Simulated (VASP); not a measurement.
# Shielding tensors and field gradients of Na2SO4

Wanted: the shieldings and field gradients at the nuclei of Na2SO4. The cell has space group Cmcm. The start is a cell from a database of measured crystal structures.

Method: LDA; plane waves and PAW (S, Na_pv, O), in the first sound run; inputs show where later runs differ, in VASP 6.6.1.

The database entry behind the starting cell is an old determination (1940), so it need not match the best structure at ambient conditions.

## 1. The structure

The structure is orthorhombic, space group Cmcm (No. 63). Conventional cell: a = 5.590 Å, b = 8.930 Å, c = 6.980 Å, α = 90.00°, β = 90.00°, γ = 90.00°. S has 4 O at 1.51 to 1.52 Å nearest. Nearest to Na lie 6 O at 2.29 to 2.39 Å. Nearest to Na lie 6 O at 2.32 to 2.81 Å. Nearest to O lie 1 S at 1.51 Å and 2 Na at 2.29 to 2.32 Å. Nearest to O lie 1 S at 1.52 Å and 4 Na at 2.39 to 2.81 Å. Farther neighbours and most contacts between anions are not listed.

As a file:

```cif
data_structure
_symmetry_space_group_name_H-M 'P 1'
_symmetry_Int_Tables_number 1
_cell_length_a 5.2677
_cell_length_b 5.2677
_cell_length_c 6.9800
_cell_angle_alpha 90.000
_cell_angle_beta 90.000
_cell_angle_gamma 115.909
_cell_volume 174.22
loop_
_atom_site_label
_atom_site_type_symbol
_atom_site_fract_x
_atom_site_fract_y
_atom_site_fract_z
_atom_site_occupancy
S1 S 0.84700 0.15300 0.75000 1
S2 S 0.15300 0.84700 0.25000 1
Na3 Na 0.50000 0.50000 0.50000 1
Na4 Na 0.50000 0.50000 0.00000 1
Na5 Na 0.18500 0.81500 0.75000 1
Na6 Na 0.81500 0.18500 0.25000 1
O7 O 0.25000 0.75000 0.42800 1
O8 O 0.75000 0.25000 0.92800 1
O9 O 0.75000 0.25000 0.57200 1
O10 O 0.25000 0.75000 0.07200 1
O11 O 0.27300 0.16700 0.25000 1
O12 O 0.72700 0.83300 0.75000 1
O13 O 0.16700 0.27300 0.75000 1
O14 O 0.83300 0.72700 0.25000 1
```

## 2. Ground state

Linear response needs an insulator, so the gap is checked first.

Input file INCAR:

```
SYSTEM = Na2SO4
PREC = Accurate
ENCUT = 520
EDIFF = 1E-07
NELM = 100
ISMEAR = 0
SIGMA = 0.01
LREAL = .FALSE.
ALGO = Normal
GGA = CA
NBANDS = 58
LORBIT = 11
LWAVE = .FALSE.
LCHARG = .FALSE.
KPAR = 4
NCORE = 2
```

Input file POSCAR:

```
Na2SO4
1.0
    2.7950000000     -4.4650000000      0.0000000000
    2.7950000000      4.4650000000      0.0000000000
    0.0000000000      0.0000000000      6.9800000000
S Na O
2 4 8
Direct
    0.8470000000      0.1530000000      0.7500000000
    0.1530000000      0.8470000000      0.2500000000
    0.5000000000      0.5000000000      0.5000000000
    0.5000000000      0.5000000000      0.0000000000
    0.1850000000      0.8150000000      0.7500000000
    0.8150000000      0.1850000000      0.2500000000
    0.2500000000      0.7500000000      0.4280000000
    0.7500000000      0.2500000000      0.9280000000
    0.7500000000      0.2500000000      0.5720000000
    0.2500000000      0.7500000000      0.0720000000
    0.2730000000      0.1670000000      0.2500000000
    0.7270000000      0.8330000000      0.7500000000
    0.1670000000      0.2730000000      0.7500000000
    0.8330000000      0.7270000000      0.2500000000
```

Input file KPOINTS:

```
Automatic mesh
0
Gamma
4 4 3
0 0 0
```

PAW data sets: S, Na_pv and O (PBE family, release 64).

Started as:

```bash
> mpirun -np 8 vasp_std
```

What it wrote:

```text
[banner, memory and clock lines left out]
running    8 mpi-ranks, on    1 nodes
 distrk:  each k-point on    2 cores,    4 groups
 distr:  one band on    2 cores,    1 groups

 POSCAR found type information on POSCAR S NaO
 POSCAR found :  3 types and      14 ions
|                                                                             |
|               ----> ADVICE to this user running VASP <----                  |
|                                                                             |
|     You enforced a specific xc type in the INCAR file but a different       |
|     [... a line on the potential file left out ...]
|     I HOPE YOU KNOW WHAT YOU ARE DOING!                                     |
|                                                                             |

 LDA part: xc-table for (Slater(with rela. corr.)+CA(PZ))
 , standard interpolation
 POSCAR, INCAR and KPOINTS ok, starting setup
 FFT: planning ... GRIDC
 FFT: planning ... GRID_SOFT
 FFT: planning ... GRID
 WAVECAR not read
 entering main loop
       N       E                     dE             d eps       ncg     rms          rms(c)
DAV:   1     0.113497651904E+04    0.11350E+04   -0.43545E+04  1624   0.174E+03
DAV:   2     0.766406826011E+02   -0.10583E+04   -0.99939E+03  1808   0.487E+02
DAV:   3    -0.884447109238E+02   -0.16509E+03   -0.16208E+03  1764   0.200E+02
DAV:   4    -0.974604515477E+02   -0.90157E+01   -0.88913E+01  2102   0.497E+01
DAV:   5    -0.977321266210E+02   -0.27168E+00   -0.27003E+00  2064   0.873E+00    0.528E+01
DAV:   6    -0.866453076270E+02    0.11087E+02   -0.34415E+01  2406   0.372E+01    0.210E+01
DAV:   7    -0.869124950214E+02   -0.26719E+00   -0.52219E+00  2054   0.960E+00    0.125E+01
DAV:   8    -0.868286626967E+02    0.83832E-01   -0.32089E-01  2168   0.311E+00    0.216E+00
DAV:   9    -0.868189960829E+02    0.96666E-02   -0.55986E-02  1958   0.121E+00    0.126E+00
DAV:  10    -0.868186151055E+02    0.38098E-03   -0.33149E-03  2000   0.324E-01    0.308E-01
DAV:  11    -0.868184518299E+02    0.16328E-03   -0.95600E-04  2158   0.155E-01    0.552E-02
DAV:  12    -0.868184553737E+02   -0.35439E-05   -0.75108E-05  2136   0.567E-02    0.401E-02
DAV:  13    -0.868184557779E+02   -0.40412E-06   -0.44368E-06  2070   0.128E-02    0.269E-02
DAV:  14    -0.868184553317E+02    0.44614E-06   -0.26288E-06  2200   0.930E-03    0.318E-03
DAV:  15    -0.868184552724E+02    0.59361E-07   -0.31714E-07  1648   0.467E-03
   1 F= -.86818455E+02 E0= -.86818455E+02  d E =-.727810E-42
```

Wall time 44 s (8 MPI ranks of AMD EPYC 7R43, shared host); peak memory 1.5 GiB.

Lines that name or quote the potential files are left out of all logs, and their timing lines are given in words.

From OUTCAR (step 2):

```text
ion  position               nearest neighbor table
   1  0.847  0.153  0.750-   8 1.51   9 1.51  12 1.52  13 1.52
   2  0.153  0.847  0.250-   7 1.51  10 1.51  11 1.52  14 1.52
   3  0.500  0.500  0.500-   7 2.29   9 2.29
   4  0.500  0.500  0.000-   8 2.29  10 2.29
   5  0.185  0.815  0.750-   7 2.32  10 2.32
   6  0.815  0.185  0.250-   8 2.32   9 2.32
   7  0.250  0.750  0.428-   2 1.51   3 2.29   5 2.32
   8  0.750  0.250  0.928-   1 1.51   4 2.29   6 2.32
   9  0.750  0.250  0.572-   1 1.51   3 2.29   6 2.32
  10  0.250  0.750  0.072-   2 1.51   4 2.29   5 2.32
  11  0.273  0.167  0.250-   2 1.52
  12  0.727  0.833  0.750-   1 1.52
  13  0.167  0.273  0.750-   1 1.52
  14  0.833  0.727  0.250-   2 1.52

  LATTYP: Found a base centered orthorhombic cell.
 ALAT       =     5.5900000000
 B/A-ratio  =     1.5974955277
 C/A-ratio  =     1.2486583184

 Subroutine GETGRP returns: Found  8 space group operations
 (whereof  4 operations were pure point group operations)

The static configuration has the point symmetry C_2h.
 The point group associated with its full space group is D_2h.

 Found     14 irreducible k-points:

   k-points           NKPTS =     14   k-points in BZ     NKDIM =     14   number of bands    NBANDS=     58

   dimension x,y,z NGX =    40 NGY =   40 NGZ =   54
   dimension x,y,z NGXF=    80 NGYF=   80 NGZF=  108

   ENCUT  =  520.0 eV  38.22 Ry    6.18 a.u.   9.79  9.79 12.98*2*pi/ulx,y,z

   NELECT =      88.0000    total number of electrons

 k-points in reciprocal lattice and weights: Automatic mesh
   0.00000000  0.00000000  0.00000000       0.021
   0.25000000  0.00000000  0.00000000       0.083
   0.50000000  0.00000000  0.00000000       0.042
   0.25000000  0.25000000  0.00000000       0.042
   0.50000000  0.25000000  0.00000000       0.083
  -0.25000000  0.25000000  0.00000000       0.042
   0.50000000  0.50000000  0.00000000       0.021
   0.00000000  0.00000000  0.33333333       0.042
   0.25000000  0.00000000  0.33333333       0.167
[...]
-0.25000000  0.25000000  0.33333333       0.083
   0.50000000  0.50000000  0.33333333       0.042

 average (electrostatic) potential at core
       1 -93.6757       2 -93.6757       3 -45.0027       4 -45.0027       5 -45.6048
       6 -45.6048       7 -72.9467       8 -72.9467       9 -72.9467      10 -72.9467
      11 -73.0987      12 -73.0987      13 -73.0987      14 -73.0987

 E-fermi :   0.6058

 k-point     1 :       0.0000    0.0000    0.0000
  band No.  band energies     occupation
    ...
     40      -0.0506      2.00000
     41      -0.0189      2.00000
     42       0.1991      2.00000
     43       0.2702      2.00000
     44       0.3071      2.00000
     45       5.2369      0.00000
     46       7.8656      0.00000
     47       8.0264      0.00000
     48       8.3346      0.00000
     49       8.9978      0.00000
    ...

 k-point     2 :       0.2500    0.0000    0.0000
  band No.  band energies     occupation
    ...
     40      -0.0310      2.00000
     41       0.0045      2.00000
     42       0.0702      2.00000
     43       0.0884      2.00000
     44       0.2870      2.00000
     45       5.9330      0.00000
     46       7.9580      0.00000
     47       8.2495      0.00000
     48       8.5019      0.00000
     49       8.8501      0.00000
    ...

 k-point     3 :       0.5000    0.0000    0.0000
  band No.  band energies     occupation
    ...
     40      -0.2102      2.00000
     41      -0.0582      2.00000
     42       0.1045      2.00000
     43       0.1879      2.00000
     44       0.1913      2.00000
     45       6.9207      0.00000
     46       7.7173      0.00000
     47       8.1410      0.00000
     48       8.6762      0.00000
     49       8.9789      0.00000
    ...

  Total       -6.7379587     -8.5071949    -11.0400812      0.0000000     -0.0000000      0.0000000
  in kB      -61.9655392    -78.2362944   -101.5299459      0.0000000     -0.0000000      0.0000000
  external PRESSURE =     -80.5772599 kB  Pullay stress =       0.0000000 kB

  energy-cutoff  :      520.00
  volume of cell :      174.22
      direct lattice vectors                 reciprocal lattice vectors
     2.795000000 -4.465000000  0.000000000     0.178890877 -0.111982083  0.000000000
     2.795000000  4.465000000  0.000000000     0.178890877  0.111982083  0.000000000
     0.000000000  0.000000000  6.980000000     0.000000000  0.000000000  0.143266476

 POSITION                                       TOTAL-FORCE (eV/Angst)
 -----------------------------------------------------------------------------------
      2.79500     -3.09871      5.23500         0.000000      0.407622      0.000000
      2.79500      3.09871      1.74500         0.000000     -0.407622      0.000000
      2.79500      0.00000      3.49000        -0.000000      0.000000      0.000000
      2.79500      0.00000      0.00000         0.000000      0.000000      0.000000
      2.79500      2.81295      5.23500         0.000000     -0.007784      0.000000
      2.79500     -2.81295      1.74500         0.000000      0.007784      0.000000
      2.79500      2.23250      2.98744         0.000000      1.004169     -1.636118
      2.79500     -2.23250      6.47744         0.000000     -1.004169     -1.636118
      2.79500     -2.23250      3.99256         0.000000     -1.004169      1.636118
      2.79500      2.23250      0.50256         0.000000      1.004169      1.636118
      1.22980     -0.47329      1.74500        -0.988548     -0.739995      0.000000
      4.36020      0.47329      5.23500         0.988548      0.739995     -0.000000
      1.22980      0.47329      5.23500        -0.988548      0.739995      0.000000
      4.36020     -0.47329      1.74500         0.988548     -0.739995     -0.000000
 -----------------------------------------------------------------------------------
    total drift:                                0.000000     -0.000000     -0.000000

  FREE ENERGIE OF THE ION-ELECTRON SYSTEM (eV)
  ---------------------------------------------------
  free  energy   TOTEN  =       -86.8184552724 eV

  energy  without entropy=      -86.8184552724  energy(sigma->0) =      -86.81845527

 total charge
# of ion       s       p       d       tot
------------------------------------------
    1        1.216   2.199   0.000   3.416
    2        1.216   2.199   0.000   3.416
    3        0.049   5.993   0.000   6.042
    4        0.049   5.993   0.000   6.042
    5        0.042   5.983   0.000   6.025
    6        0.042   5.983   0.000   6.025
    7        1.566   3.522   0.000   5.088
    8        1.566   3.522   0.000   5.088
    9        1.566   3.522   0.000   5.088
   10        1.566   3.522   0.000   5.088
   11        1.563   3.527   0.000   5.090
   12        1.563   3.527   0.000   5.090
   13        1.563   3.527   0.000   5.090
   14        1.563   3.527   0.000   5.090
--------------------------------------------------
tot         15.131  56.545   0.000  71.676

[... 3 further parts left out ...]
```

The gap is read on the k-mesh alone, so it is an upper bound where the band edges lie off the mesh. The PAW data sets were made with PBE, though LDA sets exist; this is a small mismatch.

A gap read on the k-mesh alone can miss the band edges.

Numbers from this step:

* free energy (TOTEN): -86.8185 eV
* Fermi energy: 0.6058 eV
* pressure: -8.058 GPa
* gap on the k-mesh: 4.725 eV
* least direct gap on the k-mesh: 4.930 eV

The cell has a gap of 4.72 eV on this mesh and a pressure of -8.1 GPa, which holds the misfit of the given cell and coordinates with this functional, and any error of cutoff, mesh and data sets. Forces of up to 1.9 eV/Å remain in these settings, which points to faulty coordinates in the entry.

(Part 1 of 3 ends here.)

[Lines on the potential files, build, host, timing and source positions are cut from VASP's logs without a mark.]

[Logs are printed without paths, hosts, clocks, repeated set-up lines and the standing remarks that a program may print on its own settings, such as how far it seeks lower states.]

[Hosts, paths, dates, database ids (printed as entryN), source tags and the programs' standing remarks are cut or masked in the printed files.]
